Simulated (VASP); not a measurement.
# YTe (I4/mmm) in VASP: a series of runs

YTe is run at these levels: PBEsol; tasks: single point.

Everything below comes from runs of VASP 6.6.1. Logs are shortened: lines on timing, memory, paths and dates and some standing lists are left out, and cuts for length are marked.

**1. The cell of the first run**

Symmetry: I4/mmm, No. 139, tetragonal system. The conventional cell has a = 3.965 Å, b = 3.965 Å, c = 5.851 Å, α = 90.00°, β = 90.00°, γ = 90.00°. Y (site symmetry 4/mmm) has 6 Te at 2.80 to 2.93 Å within 3.7 Å. Te (site symmetry 4/mmm) has 6 Y at 2.80 to 2.93 Å within 3.7 Å.

**2. Single point, PBEsol (strain -0.080 along x and y, -0.040 along z)**

The input, INCAR:

```
SYSTEM = YTe
  ALGO = Fast
  EDIFF = 1E-6
  ENCUT = 520
  GGA = PS
  ISIF = 2
  ISMEAR = 0
  LASPH = .TRUE.
  LCHARG = .FALSE.
  LREAL = .FALSE.
  LWAVE = .FALSE.
  NBANDS = 16
  NELM = 60
  PREC = Accurate
  SIGMA = 0.15
```

The input, KPOINTS:

```
k-points
0
G
  14 14 14
  0 0 0
```

The input, POSCAR:

```
YTe
1.0
    0.0000000000      2.8037000000      2.9256000000
    2.8037000000      0.0000000000      2.9256000000
    2.8037000000      2.8037000000      0.0000000000
Y Te
1 1
Direct
    0.0000000000      0.0000000000      0.0000000000
    0.5000000000      0.5000000000      0.5000000000
```

Potentials or basis: VASP PAW PBE potentials, release 64 (Y_sv, Te).

Launch:

```
$ cat potpaw_PBE.64/Y_sv/POTCAR potpaw_PBE.64/Te/POTCAR > POTCAR
$ mpirun -np 1 vasp_std > vasp.out
```

OUTCAR:

```text
SYSTEM = YTe
   EDIFF = 1E-6
   ENCUT = 520
   GGA = PS
   ISIF = 2
   ISMEAR = 0
   LASPH = .TRUE.
   LREAL = .FALSE.
   NELM = 60
   PREC = Accurate

 ion  position               nearest neighbor table
   1  0.000  0.000  0.000-   2 2.80   2 2.80   2 2.80   2 2.80   2 2.93   2 2.93
   2  0.500  0.500  0.500-   1 2.80   1 2.80   1 2.80   1 2.80   1 2.93   1 2.93

  LATTYP: Found a body centered tetragonal cell.
 ALAT       =     3.9650305648
 C/A-ratio  =     1.4757011086

  Lattice vectors:

 A1 = (  -2.8037000000,   0.0000000000,   2.9256000000)
 A2 = (   2.8037000000,   0.0000000000,   2.9256000000)
 A3 = (   0.0000000000,   2.8037000000,  -2.9256000000)

Analysis of symmetry for initial positions (statically):
=====================================================================
 Subroutine PRICEL returns:
 Original cell was already a primitive cell.

 Routine SETGRP: Setting up the symmetry group for a
 body centered tetragonal supercell.

 Subroutine GETGRP returns: Found 16 space group operations
 (whereof 16 operations were pure point group operations)
 out of a pool of 16 trial point group operations.

The static configuration has the point symmetry D_4h.

Analysis of symmetry for dynamics (positions and initial velocities):
=====================================================================
 Subroutine PRICEL returns:
 Original cell was already a primitive cell.

 Routine SETGRP: Setting up the symmetry group for a
 body centered tetragonal supercell.

 Subroutine GETGRP returns: Found 16 space group operations
 (whereof 16 operations were pure point group operations)
 out of a pool of 16 trial point group operations.

The dynamic configuration has the point symmetry D_4h.

 Subroutine INISYM returns: Found 16 space group operations
 (whereof 16 operations are pure point group operations),
 and found     1 'primitive' translations

----------------------------------------------------------------------------------------

                                     Primitive cell

  volume of cell :      45.9947

  direct lattice vectors                    reciprocal lattice vectors
     0.000000000  2.803700000  2.925600000    -0.178335771  0.178335771  0.170905113
     2.803700000  0.000000000  2.925600000     0.178335771 -0.178335771  0.170905113
     2.803700000  2.803700000  0.000000000     0.178335771  0.178335771 -0.170905113

  length of vectors
     4.052143760  4.052143760  3.965030565     0.304656941  0.304656941  0.304656941

[... 80 lines left out ...]
   EDIFF  = 0.1E-05   stopping-criterion for ELM
   LREAL  =      F    real-space projection
   EDIFFG = 0.1E-04   stopping-criterion for IOM
   NSW    =      0    number of steps for IOM
   IBRION =     -1    ionic relax: 0-MD 1-quasi-New 2-CG
   NFREE  =      0    steps in history (QN), initial steepest desc. (CG)
   ISIF   =      2    stress and relaxation
   ISYM   =      2    0-nonsym 1-usesym 2-fastsym
   POTIM  = 0.5000    time-step for ionic-motion
   TEBEG  =    0.0;   TEEND  =   0.0 temperature during run
   PSTRESS=    0.0 pullay stress
   NELECT =      17.0000    total number of electrons
   NUPDOWN=      -1.0000    fix difference up-down
   EMIN   =  10.00;   EMAX   =-10.00  energy-range for DOS
   EFERMI =   0.00;   METHOD = LEGACY
   ISMEAR =     0;   SIGMA  =   0.15  broadening in eV -4-tet -1-fermi 0-gaus
   EFERMI_NEDOS =   21; number of points for ismear=-14 and -15
   IALGO  =     68    algorithm
   IMIX   =      4    mixing-type and parameters
     AMIX     =   0.40;   BMIX     =  1.00
     AMIX_MAG =   1.60;   BMIX_MAG =  1.00
  volume/ion in A,a.u.               =      23.00       155.19
  Fermi-wavevector in a.u.,A,eV,Ry     =   1.174866  2.220175 18.780270  1.380311
  Thomas-Fermi vector in A             =   2.311256
   LORBIT       =      0    0 simple, 1 ext, 2 COOP (PROOUT), +10 PAW based schemes
   GGA     = PS    functional components
   LHFCALC =     F    Hartree Fock is set to
   AEXX    =    0.0000 exact exchange contribution
   IVDW    =     0    specifies the selected vdW correction
   LEPSILON=     F    determine dielectric tensor
   LRPA    =     F    only Hartree local field effects (RPA)
 non-spin polarized calculation
 RMM-DIIS sequential band-by-band and
 Gauss-broadening in eV      SIGMA  =   0.15
  energy-cutoff  :      520.00
  volume of cell :       45.99
 maximum number of plane-waves:      1267
   NGX = 15   NGY = 15   NGZ = 15

 number of electron      17.0000002 magnetization

 Free energy of the ion-electron system (eV)
  ---------------------------------------------------
  ext. energy  EPLUGINS =         0.00000000
  ---------------------------------------------------
  free energy    TOTEN  =       -12.46604299 eV

  energy without entropy =      -12.45472755  energy(sigma->0) =      -12.46038527

 E-fermi :   8.7584     XC(G=0): -10.9707

 val. band max:        8.7566008149   @ k =   0.3571   0.1429   0.0714
 cond. band min:       8.7689895343   @ k =  -0.4286   0.3571   0.1429
 fundamental gap:      0.0123887194
 Fermi energy:         8.7583550058

 k-point     1 :       0.0000    0.0000    0.0000
  band No.  band energies     occupation
      1     -34.2570      2.00000
      2     -14.3748      2.00000
      3     -14.3748      2.00000
      4     -14.3272      2.00000
      5      -5.2395      2.00000
      6       6.8270      2.00000
[... 433 lines left out ...]
      3     -14.4007      2.00000
      4     -14.3778      2.00000
      5      -4.4456      2.00000
      6       3.5664      2.00000
[... 8 lines left out ...]
     15      16.2772      0.00000
     16      16.5585      0.00000

 [... further k-points ...]

------------------------ aborting loop because EDIFF is reached ----------------------------------------

  FORCE on cell =-STRESS in cart. coord.  units (eV):
  Direction    XX          YY          ZZ          XY          YZ          ZX
  --------------------------------------------------------------------------------------
  -------------------------------------------------------------------------------------
  Total        7.9612232      7.9612232      3.7303072      0.0000000      0.0000000      0.0000000
  in kB      277.3207430    277.3207430    129.9412854      0.0000000      0.0000000      0.0000000
  external PRESSURE =     228.1942571 kB  Pullay stress =       0.0000000 kB

 VOLUME and BASIS-vectors are now :
 -----------------------------------------------------------------------------
  energy-cutoff  :      520.00
  volume of cell :       45.99
      direct lattice vectors                 reciprocal lattice vectors
     0.000000000  2.803700000  2.925600000    -0.178335771  0.178335771  0.170905113
     2.803700000  0.000000000  2.925600000     0.178335771 -0.178335771  0.170905113
     2.803700000  2.803700000  0.000000000     0.178335771  0.178335771 -0.170905113

 POSITION                                       TOTAL-FORCE (eV/Angst)
 -----------------------------------------------------------------------------------
      0.00000      0.00000      0.00000        -0.000000      0.000000      0.000000
      2.80370      2.80370      2.92560         0.000000     -0.000000     -0.000000
 -----------------------------------------------------------------------------------
    total drift:                                0.000000     -0.000000     -0.000000

  FREE ENERGIE OF THE ION-ELECTRON SYSTEM (eV)
  ---------------------------------------------------
  free  energy   TOTEN  =       -12.4660429914 eV

  energy  without entropy=      -12.4547275473  energy(sigma->0) =      -12.46038527
```

stdout:

```text
POSCAR found type information on POSCAR Y Te
 POSCAR found :  2 types and       2 ions
 scaLAPACK will be used
 -----------------------------------------------------------------------------
|                                                                             |
|                                                                             |
[... 28 lines left out ...]
WARNING in EDDRMM: call to ZHEGV failed, returncode =   6  3     13
WARNING in EDDRMM: call to ZHEGV failed, returncode =   6  3      8
WARNING in EDDRMM: call to ZHEGV failed, returncode =   8  4     15
WARNING in EDDRMM: call to ZHEGV failed, returncode =   8  4     15
WARNING in EDDRMM: call to ZHEGV failed, returncode =   8  4     16
WARNING in EDDRMM: call to ZHEGV failed, returncode =   6  3      6
WARNING in EDDRMM: call to ZHEGV failed, returncode =   6  3      6
WARNING in EDDRMM: call to ZHEGV failed, returncode =   6  3     14
```

Run time: 8.8 min. Hardware: 1 thread of Oxide Virtual Turin-like, shared host; peak memory 0.31 GiB.

What came out:

```yaml
Free_energy: -12.4660 eV
Pressure: 22.8 GPa
Band_gap_on_the_k_mesh: zero (an odd number of electrons rules out a gap without spin polarisation)
```

Stress tensor (GPa, compression positive):
```
27.73  0.00  0.00
 0.00 27.73  0.00
 0.00  0.00 12.99
```

Levels at points of the mesh, in eV from the Fermi level:
```
           k point  band 5  band 6  band 7  band 8  band 9  band 10  band 11  band 12  band 13  band 14
(0.00, 0.00, 0.00)  -14.00   -1.93   -1.72   -1.72   -0.72    -0.32    -0.32     0.27     0.58     3.39
(0.50, 0.00, 0.00)  -12.07   -7.11   -4.61   -4.56    1.94     2.16     2.29     2.59     5.16     5.63
(0.50, 0.50, 0.00)  -12.93   -5.52   -2.96   -2.96   -2.56     1.61     2.62     3.33     3.33     4.91
(0.50, 0.00, 0.50)  -12.85   -5.22   -3.26   -3.20   -2.56     1.67     2.60     3.13     3.42     5.04
```

Caveat: the cell differs from its parent crystal (strain -0.080 along x and y, -0.040 along z); the stress differs along the axes, from 13 to 28 GPa; the PAW data sets were made with another functional, which shifts forces and pressure a little; spin-orbit coupling is left out, which moves the levels of the heavy elements; an odd number of electrons without spin polarisation forces a metal; a magnetic or distorted state may lie lower.

**3. Single point, PBEsol (strain +0.000 along x and y, +0.040 along z)**

The input, INCAR:

```
SYSTEM = YTe
  PREC = Accurate
  ENCUT = 520
  EDIFF = 1E-7
  ISMEAR = 0
  SIGMA = 0.15
  LREAL = .FALSE.
  LASPH = .TRUE.
  NELM = 80
  ALGO = Fast
  ISIF = 2
  LWAVE = .FALSE.
  LCHARG = .FALSE.
  GGA = PS
  NBANDS = 16
```

The input, KPOINTS:

```
regular mesh
0
G
  14 14 14
  0 0 0
```

The input, POSCAR:

```
YTe
1.0
    0.0000000000      3.0475000000      3.1694000000
    3.0475000000      0.0000000000      3.1694000000
    3.0475000000      3.0475000000      0.0000000000
Y Te
1 1
Direct
    0.0000000000      0.0000000000      0.0000000000
    0.5000000000      0.5000000000      0.5000000000
```

Potentials or basis: VASP PAW PBE potentials, release 64 (Y_sv, Te).

Launch:

```
$ cat potpaw_PBE.64/Y_sv/POTCAR potpaw_PBE.64/Te/POTCAR > POTCAR
$ mpirun -np 1 vasp_std > vasp.out
```

OUTCAR:

```text
SYSTEM = YTe
   PREC = Accurate
   ENCUT = 520
   EDIFF = 1E-7
   ISMEAR = 0
   LREAL = .FALSE.
   LASPH = .TRUE.
   NELM = 80
   ISIF = 2
   GGA = PS

 ion  position               nearest neighbor table
   1  0.000  0.000  0.000-   2 3.05   2 3.05   2 3.05   2 3.05   2 3.17   2 3.17
   2  0.500  0.500  0.500-   1 3.05   1 3.05   1 3.05   1 3.05   1 3.17   1 3.17

  LATTYP: Found a body centered tetragonal cell.
 ALAT       =     4.3098158313
 C/A-ratio  =     1.4707821049

  Lattice vectors:

 A1 = (  -3.0475000000,   0.0000000000,   3.1694000000)
[... 645 lines left out ...]

  FORCE on cell =-STRESS in cart. coord.  units (eV):
  Direction    XX          YY          ZZ          XY          YZ          ZX
  --------------------------------------------------------------------------------------
  -------------------------------------------------------------------------------------
  Total       -0.3529320     -0.3529320     -2.1291884      0.0000000      0.0000000     -0.0000000
  in kB       -9.6052173     -9.6052173    -57.9468983      0.0000000      0.0000000     -0.0000000
  external PRESSURE =     -25.7191110 kB  Pullay stress =       0.0000000 kB

 VOLUME and BASIS-vectors are now :
 -----------------------------------------------------------------------------
  energy-cutoff  :      520.00
  volume of cell :       58.87
      direct lattice vectors                 reciprocal lattice vectors
     0.000000000  3.047500000  3.169400000    -0.164068909  0.164068909  0.157758566
     3.047500000  0.000000000  3.169400000     0.164068909 -0.164068909  0.157758566
     3.047500000  3.047500000  0.000000000     0.164068909  0.164068909 -0.157758566

 POSITION                                       TOTAL-FORCE (eV/Angst)
 -----------------------------------------------------------------------------------
      0.00000      0.00000      0.00000         0.000000     -0.000000      0.000000
      3.04750      3.04750      3.16940        -0.000000      0.000000     -0.000000
 -----------------------------------------------------------------------------------
    total drift:                                0.000000      0.000000      0.000000

  FREE ENERGIE OF THE ION-ELECTRON SYSTEM (eV)
  ---------------------------------------------------
  free  energy   TOTEN  =       -13.0487050040 eV

  energy  without entropy=      -13.0338278642  energy(sigma->0) =      -13.04126643
```

It took 13 min on 1 thread of Oxide Virtual Turin-like, shared host; peak memory 0.39 GiB.

What came out:

| Quantity | Value |
| --- | --- |
| Free energy | -13.0487 eV |
| Pressure | -2.6 GPa |
| Band gap on the k mesh | zero (an odd number of electrons rules out a gap without spin polarisation) |

Levels at points of the mesh, in eV from the Fermi level:
```csv
k point,band 7,band 8,band 9,band 10,band 11,band 12
"(0.00, 0.00, 0.00)",-2.22,-2.22,-0.44,-0.16,-0.16,0.14
"(0.50, 0.00, 0.00)",-4.09,-4.09,1.47,1.65,1.74,1.82
"(0.50, 0.50, 0.00)",-3.22,-3.22,-1.85,1.13,1.35,2.43
"(0.50, 0.00, 0.50)",-3.42,-3.35,-1.84,1.10,1.38,2.31
```

Caveat: the cell differs from its parent crystal (strain +0.000 along x and y, +0.040 along z); the PAW data sets were made with another functional, which shifts forces and pressure a little; spin-orbit coupling is left out, which moves the levels of the heavy elements; an odd number of electrons without spin polarisation forces a metal; a magnetic or distorted state may lie lower.

The gap in the log of VASP goes by the Fermi energy; the results here count the filled bands.